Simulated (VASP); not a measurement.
Si: single point with PBE

The system is Si.

```
Si
1.0
     2.71449    0.00000    0.00000
    -1.35724    2.35082    0.00000
     0.00000    0.00000    4.50084
Si
2
Direct
  0.33333 0.66667 0.25000
  0.66667 0.33333 0.75000
```

This isn't the form of Si at room conditions, which is diamond.

```
Program                : VASP 6.6.1
Task                   : single point
Functional             : PBE
Potentials or basis    : VASP PAW PBE potentials, release 64 (Si)
Cutoff                 : 520 eV
k mesh                 : 20 × 20 × 11
Occupations            : fermi-dirac, width 0.1 eV
Spin                   : no spin polarisation
Dipole correction      : no
Further INCAR settings : ALGO = Normal; EDIFF = 1e-06; NBANDS = 11
```

```
Pressure               : 0.0 GPa
Band gap on the k mesh : zero (bands 4 and 5 overlap by 11.94 eV)
```

Levels at points of the mesh, in eV from the Fermi level:
| k point | band 1 | band 2 | band 3 | band 4 | band 5 | band 6 | band 7 | band 8 | band 9 |
| --- | --- | --- | --- | --- | --- | --- | --- | --- | --- |
| (0.00, 0.00, 0.00) | -14.52 | -7.84 | -7.05 | 8.44 | 8.44 | 9.85 | 9.85 | 11.02 | 11.30 |
| (0.50, 0.00, 0.00) | -8.36 | -7.69 | -1.68 | -1.60 | -1.35 | 0.02 | 3.41 | 5.63 | 8.64 |

Wall time 17 s on 1 thread of Intel(R) Xeon(R) 6975P-C (Granite Rapids), on a shared host, peak memory 0.18 GiB.
